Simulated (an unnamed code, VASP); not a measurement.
# Ba16H31 (V_H hop (3.1 A)): VASP beside the unnamed code

Wanted: the spread between two codes on one cell, functional and k mesh. The unnamed-code run is a path of several images between two structures; VASP solves one of them, and the two are compared there.

Program: the unnamed code. Level of theory: plane waves, with VASP 6.6.1 beside it; LDA. Results are calculated unless marked as measured.

### 1. Starting point

The cell holds 47 atoms: 16 Ba and 31 H. Its edges and angles: a = 10.845 Å, b = 10.845 Å, c = 10.845 Å, α = 105.9°, β = 135.9°, γ = 90.4°. It derives from BaH2 (BaH2 (Pnma)). Nearest the centre at fractional (0.348, 0.378, 0.530): H36 at 1.31 Å, Ba2 at 2.31 Å, Ba9 at 2.48 Å, H32 at 2.59 Å, Ba13 at 2.87 Å, H29 at 2.91 Å, H38 at 3.07 Å, H21 at 3.18 Å. The cell carries charge +1.

### 2. The unnamed code: path of images, LDA

The unnamed code runs on its default PAW (the set named soft_2) files.

A single point takes one fixed geometry, so differences don't come from the geometry; what else differs is listed under the comparison.

The input, input.yaml:

```yaml
crystal:
  lattice:
    - [-6.53156083, 4.07331772, 7.63914461]
    - [6.53156083, -4.07331772, 7.63914461]
    - [6.53156083, 4.07331772, -7.63914461]
  atoms:
    - { symbol: Ba, position: [0.32255252, 0.07772523, 0.00827973] }
    - { symbol: Ba, position: [0.31415915, 0.58226752, 0.50372926] }
    - { symbol: Ba, position: [0.81933303, 0.07774783, 0.50507307] }
    - { symbol: Ba, position: [0.82845, 0.58222962, 0.01800696] }
    - { symbol: Ba, position: [0.1745677, 0.42353079, 0.9988805] }
    - { symbol: Ba, position: [0.18267701, 0.93112096, 0.49830708] }
    - { symbol: Ba, position: [0.694963, 0.43212529, 0.4870731] }
    - { symbol: Ba, position: [0.67512631, 0.91966103, 0.99441702] }
    - { symbol: Ba, position: [0.16739676, 0.16656794, 0.23919421] }
    - { symbol: Ba, position: [0.18209635, 0.68997591, 0.75842783] }
    - { symbol: Ba, position: [0.67725667, 0.16651431, 0.74904708] }
    - { symbol: Ba, position: [0.68147529, 0.68999117, 0.25781327] }
    - { symbol: Ba, position: [0.31668434, 0.31659419, 0.7498566] }
    - { symbol: Ba, position: [0.31861883, 0.81128048, 0.24251557] }
    - { symbol: Ba, position: [0.82751453, 0.31384191, 0.23623748] }
    - { symbol: Ba, position: [0.8173521, 0.81358884, 0.74612033] }
    - { symbol: H, position: [0.47444215, 0.10984986, 0.88597061] }
    - { symbol: H, position: [0.47251986, 0.6049289, 0.38976049] }
    - { symbol: H, position: [0.97377035, 0.10984964, 0.38532588] }
    - { symbol: H, position: [0.96507228, 0.60493513, 0.88231287] }
    - { symbol: H, position: [0.02041948, 0.38771711, 0.11726245] }
    - { symbol: H, position: [0.03217276, 0.89857776, 0.61625861] }
    - { symbol: H, position: [0.52706493, 0.89345251, 0.11626632] }
    - { symbol: H, position: [0.02643406, 0.41773463, 0.62797774] }
    - { symbol: H, position: [0.02182916, 0.90465483, 0.13294861] }
    - { symbol: H, position: [0.53970746, 0.41774342, 0.14123087] }
    - { symbol: H, position: [0.5215914, 0.90460543, 0.63272621] }
    - { symbol: H, position: [0.46691681, 0.08004529, 0.36300524] }
    - { symbol: H, position: [0.47565488, 0.59013757, 0.86441259] }
    - { symbol: H, position: [0.97398456, 0.08882615, 0.86477292] }
    - { symbol: H, position: [0.97235355, 0.58431043, 0.36179796] }
    - { symbol: H, position: [0.34344428, 0.14710127, 0.55355184] }
    - { symbol: H, position: [0.33576218, 0.6318904, 0.04605522] }
    - { symbol: H, position: [0.83446824, 0.12539572, 0.04084302] }
    - { symbol: H, position: [0.84503768, 0.65009942, 0.55498379] }
    - { symbol: H, position: [0.18379663, 0.35790321, 0.45779919] }
    - { symbol: H, position: [0.16031196, 0.86742079, 0.95476304] }
    - { symbol: H, position: [0.65002495, 0.35784831, 0.92400035] }
    - { symbol: H, position: [0.66252623, 0.86745297, 0.45700722] }
    - { symbol: H, position: [0.15880951, 0.21443043, 0.80551271] }
    - { symbol: H, position: [0.16254374, 0.71451683, 0.30187612] }
    - { symbol: H, position: [0.66756958, 0.21211489, 0.29441599] }
    - { symbol: H, position: [0.65714912, 0.70158492, 0.7943966] }
    - { symbol: H, position: [0.35086374, 0.29859939, 0.22622777] }
    - { symbol: H, position: [0.33330185, 0.79180342, 0.69763051] }
    - { symbol: H, position: [0.82225338, 0.29862908, 0.69768383] }
    - { symbol: H, position: [0.84403543, 0.79178282, 0.20835197] }
total_charge: 1
basis:
  ecutwfc: 420
  xc_grid: 2
hamiltonian:
  xc: lda
kpoints:
  mp_grid: { grid: [1, 1, 1], shift: [0.25, 0.25, 0.25] }
scf:
  occupations: { method: fixed }
  max_iter: 80
output:
  forces: true
neb:
  images: 5
  f_tol: 0.03
  climbing: true
  initial_path: linear
  max_iterations: 45
  order_check: true
  final_atoms:
    - { symbol: Ba, position: [0.32189521, 0.07353503, 0.00241894] }
    - { symbol: Ba, position: [0.32784585, 0.59031436, 0.51323951] }
    - { symbol: Ba, position: [0.81852765, 0.07698498, 0.50923446] }
    - { symbol: Ba, position: [0.81810679, 0.5716353, 0.00430003] }
    - { symbol: Ba, position: [0.1806971, 0.42697034, 0.99943135] }
    - { symbol: Ba, position: [0.17861645, 0.92948943, 0.49504499] }
    - { symbol: Ba, position: [0.67830651, 0.42695692, 0.49706483] }
    - { symbol: Ba, position: [0.68520488, 0.92949876, 1.00162398] }
    - { symbol: Ba, position: [0.1817858, 0.17280829, 0.24179046] }
    - { symbol: Ba, position: [0.18065398, 0.69030967, 0.76044544] }
    - { symbol: Ba, position: [0.67549061, 0.18257832, 0.75790205] }
    - { symbol: Ba, position: [0.68136572, 0.68636219, 0.25575605] }
    - { symbol: Ba, position: [0.32255032, 0.31528838, 0.75341145] }
    - { symbol: Ba, position: [0.31948462, 0.8139054, 0.24580457] }
    - { symbol: Ba, position: [0.81265196, 0.31532909, 0.24354786] }
    - { symbol: Ba, position: [0.81887095, 0.81388905, 0.74517478] }
    - { symbol: H, position: [0.47760651, 0.11521659, 0.88837204] }
    - { symbol: H, position: [0.4700707, 0.6095439, 0.39023316] }
    - { symbol: H, position: [0.97760987, 0.12036525, 0.39348663] }
    - { symbol: H, position: [0.96996792, 0.60598495, 0.88680495] }
    - { symbol: H, position: [0.03694714, 0.39021423, 0.13955939] }
    - { symbol: H, position: [0.02674712, 0.89454701, 0.61145855] }
    - { symbol: H, position: [0.53386856, 0.89455286, 0.11857586] }
    - { symbol: H, position: [0.03409657, 0.41620557, 0.63291626] }
    - { symbol: H, position: [0.02911844, 0.91578023, 0.13742094] }
    - { symbol: H, position: [0.52866818, 0.41489326, 0.13699108] }
    - { symbol: H, position: [0.52306761, 0.90883106, 0.6365652] }
    - { symbol: H, position: [0.47300514, 0.08389524, 0.36766881] }
    - { symbol: H, position: [0.45607812, 0.57706563, 0.8466043] }
    - { symbol: H, position: [0.96700659, 0.08386702, 0.86165555] }
    - { symbol: H, position: [0.98122624, 0.5770927, 0.37175185] }
    - { symbol: H, position: [0.33262421, 0.14566495, 0.54687726] }
    - { symbol: H, position: [0.3398681, 0.63733252, 0.0510834] }
    - { symbol: H, position: [0.84957313, 0.1456986, 0.0638788] }
    - { symbol: H, position: [0.83701999, 0.63729361, 0.54820985] }
    - { symbol: H, position: [0.50141559, 0.3902057, 0.60400965] }
    - { symbol: H, position: [0.16177279, 0.86928391, 0.95828433] }
    - { symbol: H, position: [0.65859523, 0.36188374, 0.95408002] }
    - { symbol: H, position: [0.66088581, 0.86077102, 0.45065158] }
    - { symbol: H, position: [0.16187894, 0.21302061, 0.80357955] }
    - { symbol: H, position: [0.15652873, 0.71363491, 0.29790771] }
    - { symbol: H, position: [0.66021156, 0.2130336, 0.30193862] }
    - { symbol: H, position: [0.66649568, 0.71362437, 0.80786452] }
    - { symbol: H, position: [0.34061473, 0.28699959, 0.19715427] }
    - { symbol: H, position: [0.34008631, 0.79814373, 0.70881444] }
    - { symbol: H, position: [0.8359815, 0.29449234, 0.70932636] }
    - { symbol: H, position: [0.83926936, 0.78743968, 0.19890288] }
```

Launch:

```sh
$ dft run input.yaml --threads 4 --pin off --max-ram 7536MiB --backend cpu --events-out ev --progress --plain --runs-dir out
```

Numbers of over 12 decimals in the logs are rounded to 6 here.

What it wrote:

```text
Warning: neb: disabling space-group detection — the band's intermediate images generally break the endpoint symmetry, so the full k-mesh is solved, and no spatial operation symmetrises the density, except that a semilocal band can use its path's symmetry ahead of convergence
Engine: dft, aarch64-unknown-linux-gnu
Pseudopotentials: kind: paw
Pseudopotential: Ba, paw, valence charge 10, recommended cutoff 420 eV (normal), Ba.paw
Pseudopotential: H, paw, valence charge 1, recommended cutoff 420 eV (normal), H.paw
Functional definition: SPW92
  exchange = slater_x
  correlation = pw_c
parallel-image band execution: 4 concurrent image workers
NEB image 0
Crystal: 47 atoms, lattice volume = 812.962 Å³
Basis set: ecut = 420 eV, 15881 PW (Γ), exchange–correlation on 150×150×150 points (8 copies of the dense FFT grid, shifted against one another)
Bands: 142, of which v1, the nominal top of the filled ones, is band 95 counted from 1 (94 counted from 0)
Symmetry: 1 space group operations
k-points: 1
Non-local potential: Ba, projectors of the file, l = 0: 3, l = 1: 2, l = 2: 2, l = 3: 2
Non-local potential: H, projectors of the file, l = 0: 2, l = 1: 1
PAW form: soft (Blöchl's): semilocal exchange-correlation on the pseudo side does not see the compensation charge
PAW frozen core: Ba, regenerated for the run's functional, and the local potential with it (the file was generated under x = pbe(κ = 0.804, μ = 0.219515), c = pbe(β = 0.066725))
PAW one-centre angular grid: Ba, 194 points (default); XC on 64 Gauss nodes
PAW one-centre angular grid: H, 110 points (default); XC on 64 Gauss nodes
Initial density: superposition of atomic densities (neutral atoms scaled as one to the charged cell's electrons: chi_scale 0, normalization atom), corrected by the library's trained network
Initial wavefunctions: pseudopotential atomic-orbital guess
Functional: x = slater, c = lda
SCF iter   1: F=—  HF=-92990.690558 eV  |F-HF|=—  |Δ(HF+E_count)|=         —  Δρ=1.10e-2  dr2=1.08e0  ethr=1.77e-3  ⟨swp⟩=7.0  Hψ=509  notcnv=0  defer=45
preconditioner: auto → Resta (q_TF=auto, 2.141 Å⁻¹)  ε∞=2.8  [insulator: Δε(μ)=2.613 eV  Ē_g=12.131 eV  n_scr=138 (ndim 8)  ℏωp=16.4 eV  f_vac=0.002  ε∞_Penn≈2.8]
SCF iter   2: F=—  HF=-92990.326288 eV  |F-HF|=—  |Δ(HF+E_count)|=   3.64e-1  Δρ=3.91e-3  dr2=1.49e-1  ethr=5.71e-4  ⟨swp⟩=5.0  Hψ=190  notcnv=0  defer=46
SCF iter   3: F=—  HF=-92990.274086 eV  |F-HF|=—  |Δ(HF+E_count)|=   5.22e-2  Δρ=4.96e-4  dr2=2.08e-3  ethr=7.83e-5  ⟨swp⟩=5.0  Hψ=234  notcnv=0  defer=45
SCF iter   4: F=—  HF=-92990.274775 eV  |F-HF|=—  |Δ(HF+E_count)|=   6.88e-4  Δρ=8.83e-5  dr2=1.67e-4  ethr=1.10e-6  ⟨swp⟩=3.0  Hψ=130  notcnv=0  defer=45
SCF iter   5: F=—  HF=-92990.274809 eV  |F-HF|=—  |Δ(HF+E_count)|=   3.36e-5  Δρ=2.91e-5  dr2=1.58e-5  ethr=8.80e-8  ⟨swp⟩=3.0  Hψ=195  notcnv=0  defer=45
SCF iter   6: F=—  HF=-92990.275229 eV  |F-HF|=—  |Δ(HF+E_count)|=   4.21e-4  Δρ=7.60e-6  dr2=8.32e-7  ethr=8.32e-9  ⟨swp⟩=2.0  Hψ=216  notcnv=0  defer=45
SCF iter   7: F=-92990.275230 eV  HF=-92990.275230 eV  |F-HF|=1.05e-8  |Δ(HF+E_count)|=   2.97e-7  Δρ=1.83e-6  dr2=5.26e-8  ethr=5.26e-11  ⟨swp⟩=5.0  Hψ=432  notcnv=0
SCF 1 converged in 7 iterations: F = -92990.275230 eV  dr2 = 5.26e-8
  greatest PAW one-centre occupation: 0.957 electrons in one spin orbital (limit 2), on the Ba atom at site 10 (counted from 0), in its partial waves of l = 0
NSCF: frozen V_eff on 1 k-points
NEB image 6
SCF iter   1: F=—  HF=-92990.767525 eV  |F-HF|=—  |Δ(HF+E_count)|=         —  Δρ=1.10e-2  dr2=1.10e0  ethr=1.77e-3  ⟨swp⟩=7.0  Hψ=664  notcnv=0  defer=44
preconditioner: auto → Resta (q_TF=auto, 2.141 Å⁻¹)  ε∞=2.8  [insulator: Δε(μ)=2.717 eV  Ē_g=12.128 eV  n_scr=138 (ndim 8)  ℏωp=16.4 eV  f_vac=0.000  ε∞_Penn≈2.8]
SCF iter   2: F=—  HF=-92990.399851 eV  |F-HF|=—  |Δ(HF+E_count)|=   3.68e-1  Δρ=3.92e-3  dr2=1.50e-1  ethr=5.76e-4  ⟨swp⟩=3.0  Hψ=188  notcnv=0  defer=43
SCF iter   3: F=—  HF=-92990.346883 eV  |F-HF|=—  |Δ(HF+E_count)|=   5.30e-2  Δρ=5.00e-4  dr2=1.91e-3  ethr=7.90e-5  ⟨swp⟩=4.0  Hψ=199  notcnv=0  defer=45
SCF iter   4: F=—  HF=-92990.347427 eV  |F-HF|=—  |Δ(HF+E_count)|=   5.44e-4  Δρ=8.50e-5  dr2=1.30e-4  ethr=1.01e-6  ⟨swp⟩=3.0  Hψ=169  notcnv=0  defer=45
SCF iter   5: F=—  HF=-92990.347439 eV  |F-HF|=—  |Δ(HF+E_count)|=   1.25e-5  Δρ=2.58e-5  dr2=9.60e-6  ethr=6.86e-8  ⟨swp⟩=2.0  Hψ=166  notcnv=0  defer=45
SCF iter   6: F=—  HF=-92990.347849 eV  |F-HF|=—  |Δ(HF+E_count)|=   4.09e-4  Δρ=6.47e-6  dr2=5.13e-7  ethr=5.05e-9  ⟨swp⟩=2.0  Hψ=223  notcnv=0  defer=45
SCF iter   7: F=-92990.347849 eV  HF=-92990.347849 eV  |F-HF|=4.67e-9  |Δ(HF+E_count)|=   9.11e-8  Δρ=1.55e-6  dr2=3.07e-8  ethr=5.26e-11  ⟨swp⟩=4.0  Hψ=431  notcnv=0
SCF 2 converged in 7 iterations: F = -92990.347849 eV  dr2 = 3.07e-8
[...]
atom   1  Ba    -0.00111835    -0.00730414    -0.00263977
  atom   2  Ba     0.00378914     0.00129215    -0.00423524
  atom   3  Ba     0.00037358     0.00471967     0.00724761
  atom   4  Ba    -0.00382926     0.00084165     0.00090400
  atom   5  Ba    -0.00121964     0.00424729    -0.00173839
  atom   6  Ba     0.00264644     0.01736138     0.00333323
  atom   7  Ba     0.00383903    -0.00162075     0.00002721
  atom   8  Ba    -0.00081052    -0.01312317    -0.00185422
  atom   9  Ba     0.00324301    -0.00130577     0.00269485
  atom  10  Ba     0.00301867     0.00137736    -0.00321029
  atom  11  Ba    -0.00096657    -0.00268946    -0.00146950
  atom  12  Ba    -0.00095981    -0.00093525    -0.00101862
  atom  13  Ba    -0.00061255    -0.00782726    -0.00117368
  atom  14  Ba    -0.00291262    -0.01674791    -0.00007386
  atom  15  Ba     0.00278842    -0.00320936    -0.00059439
  atom  16  Ba    -0.00002861     0.01912762    -0.00182230
  atom  17  H     -0.00015317    -0.00097201     0.00399952
  atom  18  H     -0.00023169    -0.00067307     0.00062853
  atom  19  H      0.00032311     0.00212583    -0.00352190
  atom  20  H     -0.00140365    -0.00049481     0.00122108
  atom  21  H      0.00126891     0.00514339    -0.00310701
  atom  22  H     -0.00067597    -0.00343372     0.00110736
  atom  23  H      0.00043845     0.00281127    -0.00097122
  atom  24  H     -0.00074594     0.00087014     0.00288445
[...]
atom  40  H      0.00229364     0.00101438    -0.00035393
  atom  41  H     -0.00329869     0.00087067     0.00071497
  atom  42  H     -0.00072087     0.00096603     0.00094419
  atom  43  H      0.00345597     0.00249477    -0.00048052
  atom  44  H     -0.00227634    -0.00008088     0.00263398
  atom  45  H     -0.00030778     0.00002780    -0.00057191
  atom  46  H      0.00234527     0.00042981    -0.00005526
  atom  47  H     -0.00114246    -0.00051968    -0.00058961
  max |Σ_I F_I| component: 1.60e-5 eV/Å
--- Band table (eV) ---
  k-point 0: bands = [... 91 lower, 4.8640, 4.8889, 4.9479, 5.0646, 7.9028, 8.2478, 8.3177, 8.3880, ... 43 higher]
this run last wrote the band of iteration 7 to <dir>; this run last wrote the band within `neb.f_tol` of iteration 5 to <dir>
--- NEB band (7 images, 7 band iterations, 344 SCF iterations) ---
  forward barrier  = 0.177209 eV
  backward barrier = 0.249828 eV
  climbing image's point = a first-order saddle point (lowest curvatures found: -0.60 and 0.31 eV/Å²)
  energies are F+E_penalty+E_count in eV, relative to image 0
  image     s (Å)  Δ vs image 0  max|band force component| (eV/Å)
      0    0.0000      0.000000                                 —
      1    0.5658      0.090458                          2.461e-2
  *   2    1.1316      0.177209                          1.910e-2
      3    1.5554      0.130846                          2.741e-2
      4    1.9792      0.033968                          2.183e-2
      5    2.4031     -0.041590                          1.437e-2
      6    2.8271     -0.072619                                 —
  saddle-point geometry (image 2):
  cell:  # Å, volume = 812.9615 Å³
    - [-6.53156083, 4.07331772, 7.63914461]
    - [6.53156083, -4.07331772, 7.63914461]
    - [6.53156083, 4.07331772, -7.63914461]
  atoms:
    - { symbol: Ba, position: [0.323454, 0.076886, 0.00391377] }
    - { symbol: Ba, position: [0.318943, 0.593345, 0.508563] }
    - { symbol: Ba, position: [0.817443, 0.078481, 0.506098] }
    - { symbol: Ba, position: [0.816369, 0.575091, 0.00670858] }
    - { symbol: Ba, position: [0.173231, 0.423384, 0.997897] }
    - { symbol: Ba, position: [0.175997, 0.927821, 0.493963] }
    - { symbol: Ba, position: [0.690953, 0.431263, 0.486788] }
    - { symbol: Ba, position: [0.679320, 0.923060, 0.998645] }
    - { symbol: Ba, position: [0.175238, 0.163922, 0.237577] }
    - { symbol: Ba, position: [0.181786, 0.691929, 0.762616] }
    - { symbol: Ba, position: [0.673711, 0.168688, 0.750841] }
    - { symbol: Ba, position: [0.680068, 0.689812, 0.258048] }
    - { symbol: Ba, position: [0.324576, 0.315593, 0.752569] }
    - { symbol: Ba, position: [0.316506, 0.812709, 0.243370] }
    - { symbol: Ba, position: [0.828257, 0.313881, 0.239144] }
    - { symbol: Ba, position: [0.817136, 0.815349, 0.746023] }
    - { symbol: H, position: [0.480124, 0.112661, 0.887917] }
    - { symbol: H, position: [0.471571, 0.606925, 0.389597] }
    - { symbol: H, position: [0.976949, 0.115194, 0.388117] }
    - { symbol: H, position: [0.962559, 0.604118, 0.879381] }
    - { symbol: H, position: [0.022604, 0.388435, 0.125203] }
    - { symbol: H, position: [0.026998, 0.897646, 0.613803] }
    - { symbol: H, position: [0.529767, 0.895037, 0.118905] }
    - { symbol: H, position: [0.029241, 0.417749, 0.625432] }
    - { symbol: H, position: [0.021093, 0.906525, 0.132278] }
    - { symbol: H, position: [0.542377, 0.417072, 0.142895] }
    - { symbol: H, position: [0.517647, 0.900673, 0.632169] }
    - { symbol: H, position: [0.471414, 0.080691, 0.364876] }
    - { symbol: H, position: [0.471752, 0.591630, 0.867650] }
    - { symbol: H, position: [0.969525, 0.089244, 0.859472] }
    - { symbol: H, position: [0.974750, 0.581798, 0.365110] }
    - { symbol: H, position: [0.336042, 0.135124, 0.544600] }
    - { symbol: H, position: [0.334932, 0.633529, 0.049041] }
    - { symbol: H, position: [0.842424, 0.130312, 0.048886] }
    - { symbol: H, position: [0.843274, 0.648953, 0.555124] }
    - { symbol: H, position: [0.318710, 0.369008, 0.531291] }
    - { symbol: H, position: [0.161297, 0.872527, 0.959598] }
    - { symbol: H, position: [0.656604, 0.355259, 0.937865] }
    - { symbol: H, position: [0.659664, 0.866875, 0.454923] }
    - { symbol: H, position: [0.157993, 0.214569, 0.802785] }
    - { symbol: H, position: [0.149209, 0.713162, 0.289559] }
    - { symbol: H, position: [0.667517, 0.212751, 0.294308] }
    - { symbol: H, position: [0.660579, 0.707148, 0.799493] }
    - { symbol: H, position: [0.349207, 0.292782, 0.213033] }
    - { symbol: H, position: [0.335169, 0.799006, 0.707831] }
    - { symbol: H, position: [0.821008, 0.299591, 0.700236] }
    - { symbol: H, position: [0.839037, 0.787408, 0.202201] }
```

The job ended after 4.7 min (4 threads of Arm Neoverse V1, shared host).

Reading the cycles: dr2 is the Hartree energy of the density residual (eV), the measure of convergence; HF is the Harris–Foulkes estimate of the energy, which meets the free energy F at convergence.

(Continued in part 2 of 3.)

[Lines on the potential files, build, host, timing and source positions are cut from VASP's logs without a mark.]

[Logs are printed without paths, hosts, clocks, repeated set-up lines and the standing remarks that a program may print on its own settings, such as how far it seeks lower states.]

[Hosts, paths, dates, database ids (printed as entryN), source tags and the programs' standing remarks are cut or masked in the printed files.]

[VASP runs that did not converge can be left out without a line of their own.]
